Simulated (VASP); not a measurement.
# ZnPt3 in VASP: notebook

Runs on ZnPt3. Level: PBEsol. Tasks: single point.

All numbers are computed with VASP 6.6.1; they aren't measurements. Logs are shortened: lines on timing, memory, paths and dates and some standing lists are left out, and cuts for length are marked.

## (1) The cell of the first run

Symmetry: P4mm, No. 99, tetragonal system. The conventional cell has a = 3.893 Å, b = 3.893 Å, c = 3.893 Å, α = 90.00°, β = 90.00°, γ = 90.00°. Within 3.6 Å of Zn (site symmetry 4mm) lie 12 Pt at 2.74 to 2.77 Å. Pt (site symmetry 2mm) has 4 Zn at 2.74 to 2.77 Å and 8 Pt at 2.75 Å within 3.6 Å. Within 3.6 Å of Pt (site symmetry 4mm) lie 8 Pt at 2.75 Å and 4 Zn at 2.75 Å.

## (2) Single point, PBEsol

INCAR reads:

```
PREC = Accurate
ENCUT = 500
EDIFF = 1E-6
ISMEAR = 1
SIGMA = 0.05
LREAL = False
LASPH = True
NELM = 120
ALGO = Normal
ISIF = 2
LWAVE = False
LCHARG = False
GGA = PS
NBANDS = 29
GGA_COMPAT = False
```

KPOINTS reads:

```
Automatic mesh
0
Gamma
  6 6 6
```

POSCAR reads:

```
ZnPt3
1.0
    3.8930000000      0.0000000000      0.0000000000
    0.0000000000      3.8930000000      0.0000000000
    0.0000000000      0.0000000000      3.8930000000
Zn Pt
1 3
Direct
    0.0000000000      0.0000000000     -0.0051374261
    0.0000000000      0.5000000000      0.5000000000
    0.5000000000      0.0000000000      0.5000000000
    0.5000000000      0.5000000000      0.0000000000
```

Potentials or basis: VASP PAW PBE potentials, release 64 (Zn, Pt).

Started as:

```bash
$ cat potpaw_PBE.64/Zn/POTCAR potpaw_PBE.64/Pt/POTCAR > POTCAR
$ mpirun -np 1 vasp_std > vasp.out
```

OUTCAR:

```text
PREC = Accurate
   ENCUT = 500
   EDIFF = 1E-6
   ISMEAR = 1
   LREAL = False
   LASPH = True
   NELM = 120
   ISIF = 2
   GGA = PS

 ion  position               nearest neighbor table
   1  0.000  0.000  0.995-   2 2.74   3 2.74   2 2.74   3 2.74   4 2.75   4 2.75   4 2.75   4 2.75
                             3 2.77   2 2.77   3 2.77   2 2.77
   2  0.000  0.500  0.500-   1 2.74   1 2.74   4 2.75   4 2.75   3 2.75   3 2.75   3 2.75   4 2.75
                             4 2.75   3 2.75   1 2.77   1 2.77
   3  0.500  0.000  0.500-   1 2.74   1 2.74   4 2.75   4 2.75   2 2.75   4 2.75   4 2.75   2 2.75
                             2 2.75   2 2.75   1 2.77   1 2.77
   4  0.500  0.500  0.000-   2 2.75   3 2.75   2 2.75   3 2.75   3 2.75   3 2.75   2 2.75   2 2.75
                             1 2.75   1 2.75   1 2.75   1 2.75

  LATTYP: Found a simple cubic cell.
 ALAT       =     3.8930000000

  Lattice vectors:

 A1 = (   3.8930000000,   0.0000000000,   0.0000000000)
 A2 = (   0.0000000000,   3.8930000000,   0.0000000000)
 A3 = (   0.0000000000,   0.0000000000,   3.8930000000)

Analysis of symmetry for initial positions (statically):
=====================================================================
 Subroutine PRICEL returns:
 Original cell was already a primitive cell.

 Routine SETGRP: Setting up the symmetry group for a
 simple cubic supercell.

 Subroutine GETGRP returns: Found  8 space group operations
 (whereof  8 operations were pure point group operations)
 out of a pool of 48 trial point group operations.

The static configuration has the point symmetry C_4v.

Analysis of symmetry for dynamics (positions and initial velocities):
=====================================================================
 Subroutine PRICEL returns:
 Original cell was already a primitive cell.

 Routine SETGRP: Setting up the symmetry group for a
 simple cubic supercell.

 Subroutine GETGRP returns: Found  8 space group operations
 (whereof  8 operations were pure point group operations)
 out of a pool of 48 trial point group operations.

The dynamic configuration has the point symmetry C_4v.

 Subroutine INISYM returns: Found  8 space group operations
 (whereof  8 operations are pure point group operations),
 and found     1 'primitive' translations

----------------------------------------------------------------------------------------

                                     Primitive cell

  volume of cell :      59.0002

  direct lattice vectors                    reciprocal lattice vectors
     3.893000000  0.000000000  0.000000000     0.256871307  0.000000000  0.000000000
     0.000000000  3.893000000  0.000000000     0.000000000  0.256871307  0.000000000
     0.000000000  0.000000000  3.893000000     0.000000000  0.000000000  0.256871307

  length of vectors
     3.893000000  3.893000000  3.893000000     0.256871307  0.256871307  0.256871307

  position of ions in fractional coordinates (direct lattice)
     0.000000000  0.000000000  0.994862574
     0.000000000  0.500000000  0.500000000
     0.500000000  0.000000000  0.500000000
     0.500000000  0.500000000  0.000000000

  ion indices of the primitive-cell ions
   primitive index   ion index
                 1           1
                 2           2
                 3           3
                 4           4

----------------------------------------------------------------------------------------

 KPOINTS: Automatic mesh

Automatic generation of k-mesh.
 Grid dimensions read from file:
 generate k-points for:    6    6    6

 Generating k-lattice:

  Cartesian coordinates                     Fractional coordinates (reciprocal lattice)
     0.042811885  0.000000000  0.000000000     0.166666667  0.000000000  0.000000000
     0.000000000  0.042811885  0.000000000     0.000000000  0.166666667  0.000000000
     0.000000000  0.000000000  0.042811885     0.000000000  0.000000000  0.166666667

  Length of vectors
     0.042811885  0.042811885  0.042811885

  Shift w.r.t. Gamma in fractional coordinates (k-lattice)
     0.000000000  0.000000000  0.000000000

 Subroutine IBZKPT returns following result:
 ===========================================

 Found     40 irreducible k-points:

 Following reciprocal coordinates:
            Coordinates               Weight
  0.000000  0.000000  0.000000      1.000000
  0.166667  0.000000  0.000000      4.000000
  0.000000  0.000000  0.166667      2.000000
  0.333333  0.000000  0.000000      4.000000
  0.000000  0.000000  0.333333      2.000000
  0.500000  0.000000  0.000000      2.000000
[... 16 lines left out ...]
  0.166667  0.166667  0.166667      8.000000
  0.333333  0.166667  0.166667     16.000000
 [... further k-points ...]
   k-points           NKPTS =     40   k-points in BZ     NKDIM =     40   number of bands    NBANDS=     29
   number of dos      NEDOS =    301   number of ions     NIONS =      4
   total plane-waves  NPLWV =  21952
   dimension x,y,z NGX =    28 NGY =   28 NGZ =   28
   dimension x,y,z NGXF=    56 NGYF=   56 NGZF=   56
   ions per type =               1   3
   NGX,Y,Z   is equivalent  to a cutoff of  11.96, 11.96, 11.96 a.u.
   NGXF,Y,Z  is equivalent  to a cutoff of  23.91, 23.91, 23.91 a.u.
 SYSTEM =  unknown system
   PREC   = accura    normal or accurate (medium, high low for compatibility)
   ISTART =      0    job   : 0-new  1-cont  2-samecut
   ICHARG =      2    charge: 1-file 2-atom 10-const
   ISPIN  =      1    spin polarized calculation?
   LNONCOLLINEAR =      F non collinear calculations
   LSORBIT =      F    spin-orbit coupling
   LASPH  =      T    aspherical Exc in radial PAW
   ENCUT  =  500.0 eV  36.75 Ry    6.06 a.u.   7.10  7.10  7.10*2*pi/ulx,y,z
   NELM   =    120;   NELMIN=  2; NELMDL= -5     # of ELM steps
   EDIFF  = 0.1E-05   stopping-criterion for ELM
   LREAL  =      F    real-space projection
   EDIFFG = 0.1E-04   stopping-criterion for IOM
   NSW    =      0    number of steps for IOM
   IBRION =     -1    ionic relax: 0-MD 1-quasi-New 2-CG
   NFREE  =      0    steps in history (QN), initial steepest desc. (CG)
   ISIF   =      2    stress and relaxation
   ISYM   =      2    0-nonsym 1-usesym 2-fastsym
   POTIM  = 0.5000    time-step for ionic-motion
   TEBEG  =    0.0;   TEEND  =   0.0 temperature during run
   PSTRESS=    0.0 pullay stress
   NELECT =      42.0000    total number of electrons
   NUPDOWN=      -1.0000    fix difference up-down
   EMIN   =  10.00;   EMAX   =-10.00  energy-range for DOS
   EFERMI =   0.00;   METHOD = LEGACY
   ISMEAR =     1;   SIGMA  =   0.05  broadening in eV -4-tet -1-fermi 0-gaus
   EFERMI_NEDOS =   21; number of points for ismear=-14 and -15
   IALGO  =     38    algorithm
   IMIX   =      4    mixing-type and parameters
     AMIX     =   0.40;   BMIX     =  1.00
     AMIX_MAG =   1.60;   BMIX_MAG =  1.00
  volume/ion in A,a.u.               =      14.75        99.54
  Fermi-wavevector in a.u.,A,eV,Ry     =   1.461751  2.762310 29.071803  2.136717
  Thomas-Fermi vector in A             =   2.578046
   LORBIT       =      0    0 simple, 1 ext, 2 COOP (PROOUT), +10 PAW based schemes
   GGA     = PS    functional components
   LHFCALC =     F    Hartree Fock is set to
   AEXX    =    0.0000 exact exchange contribution
   IVDW    =     0    specifies the selected vdW correction
   LEPSILON=     F    determine dielectric tensor
   LRPA    =     F    only Hartree local field effects (RPA)
 non-spin polarized calculation
 Methfessel and Paxton  Order N= 1 SIGMA  =   0.05
  energy-cutoff  :      500.00
  volume of cell :       59.00
 maximum number of plane-waves:      1518
   NGX = 15   NGY = 15   NGZ = 15

 number of electron      41.9999993 magnetization

 Free energy of the ion-electron system (eV)
  ---------------------------------------------------
  ext. energy  EPLUGINS =         0.00000000
  ---------------------------------------------------
  free energy    TOTEN  =       -23.72979440 eV

  energy without entropy =      -23.72618939  energy(sigma->0) =      -23.72859273

 E-fermi :   9.0358     XC(G=0): -13.3021

 val. band max:        9.0316348738   @ k =   0.0000   0.0000   0.1667
 cond. band min:       9.0434349540   @ k =   0.5000   0.5000   0.1667
 fundamental gap:      0.0118000802
 Fermi energy:         9.0358399265

 k-point     1 :       0.0000    0.0000    0.0000
  band No.  band energies     occupation
      1      -1.1516      2.00000
      2       1.6338      2.00000
      3       1.6341      2.00000
      4       1.8753      2.00000
      5       1.8754      2.00000
      6       1.8754      2.00000
[... 21 lines left out ...]
     28      18.9880      0.00000
     29      18.9895      0.00000

 k-point     2 :       0.1667    0.0000    0.0000
  band No.  band energies     occupation
      1      -0.7988      2.00000
      2       1.7215      2.00000
      3       1.7543      2.00000
      4       1.9364      2.00000
      5       1.9730      2.00000
      6       1.9731      2.00000
[... 21 lines left out ...]
     28      19.1068      0.00000
     29      19.1081      0.00000

 k-point     3 :       0.0000    0.0000    0.1667
  band No.  band energies     occupation
      1      -0.7988      2.00000
      2       1.7214      2.00000
      3       1.7545      2.00000
      4       1.9365      2.00000
      5       1.9729      2.00000
      6       1.9729      2.00000
[... 21 lines left out ...]
     28      19.1071      0.00000
     29      19.1071      0.00000

 k-point     4 :       0.3333    0.0000    0.0000
  band No.  band energies     occupation
      1       0.1917      2.00000
      2       1.8626      2.00000
      3       1.9893      2.00000
      4       2.0697      2.00000
      5       2.1953      2.00000
      6       2.1954      2.00000
[... 597 lines left out ...]
     28      19.4373      0.00000
     29      19.6721      0.00000

 k-point    23 :       0.1667    0.1667    0.1667
  band No.  band energies     occupation
      1      -0.1472      2.00000
      2       1.8878      2.00000
      3       1.8880      2.00000
      4       2.0995      2.00000
      5       2.1055      2.00000
      6       2.1080      2.00000
[... 21 lines left out ...]
     28      19.3865      0.00000
     29      19.5961      0.00000

 k-point    24 :       0.3333    0.1667    0.1667
  band No.  band energies     occupation
      1       0.7213      2.00000
      2       1.9876      2.00000
      3       2.0451      2.00000
      4       2.2287      2.00000
      5       2.2373      2.00000
      6       2.3027      2.00000
[... 21 lines left out ...]
     28      19.1429      0.00000
     29      19.8365      0.00000

 [... further k-points ...]

------------------------ aborting loop because EDIFF is reached ----------------------------------------

  FORCE on cell =-STRESS in cart. coord.  units (eV):
  Direction    XX          YY          ZZ          XY          YZ          ZX
  --------------------------------------------------------------------------------------
  -------------------------------------------------------------------------------------
  Total       -1.2730059     -1.2730059     -1.2737929      0.0000000      0.0000000      0.0000000
  in kB      -34.5690775    -34.5690775    -34.5904493      0.0000000      0.0000000      0.0000000
  external PRESSURE =     -34.5762015 kB  Pullay stress =       0.0000000 kB

 VOLUME and BASIS-vectors are now :
 -----------------------------------------------------------------------------
  energy-cutoff  :      500.00
  volume of cell :       59.00
      direct lattice vectors                 reciprocal lattice vectors
     3.893000000  0.000000000  0.000000000     0.256871307  0.000000000  0.000000000
     0.000000000  3.893000000  0.000000000     0.000000000  0.256871307  0.000000000
     0.000000000  0.000000000  3.893000000     0.000000000  0.000000000  0.256871307

 POSITION                                       TOTAL-FORCE (eV/Angst)
 -----------------------------------------------------------------------------------
      0.00000      0.00000      3.87300        -0.000000      0.000000      0.100060
      0.00000      1.94650      1.94650        -0.000000     -0.000000     -0.060515
      1.94650      0.00000      1.94650         0.000000      0.000000     -0.060515
      1.94650      1.94650      0.00000        -0.000000     -0.000000      0.020971
 -----------------------------------------------------------------------------------
    total drift:                                0.000000      0.000000     -0.000319

  FREE ENERGIE OF THE ION-ELECTRON SYSTEM (eV)
  ---------------------------------------------------
  free  energy   TOTEN  =       -23.7297944012 eV

  energy  without entropy=      -23.7261893927  energy(sigma->0) =      -23.72859273
```

Run time: 69 s. Hardware: 1 thread of Intel Xeon (Emerald Rapids), shared host; peak memory 0.19 GiB.

What came out:

```yaml
Free_energy: -23.7298 eV
Pressure: -3.5 GPa
Largest_force: 0.100 eV/Å
Band_gap_on_the_k_mesh: zero (bands 21 and 22 overlap by 1.05 eV)
```

Forces in eV/Å, atoms in the order of the input:
```
Zn   0.000  0.000  0.100
Pt   0.000  0.000 -0.061
Pt   0.000  0.000 -0.061
Pt   0.000  0.000  0.021
```

Caveat: the cell stands under tension; the PAW data sets were made with another functional, which shifts forces and pressure a little; spin-orbit coupling is left out, which moves the levels of the heavy elements.

(Part 1 of 2 ends here.)
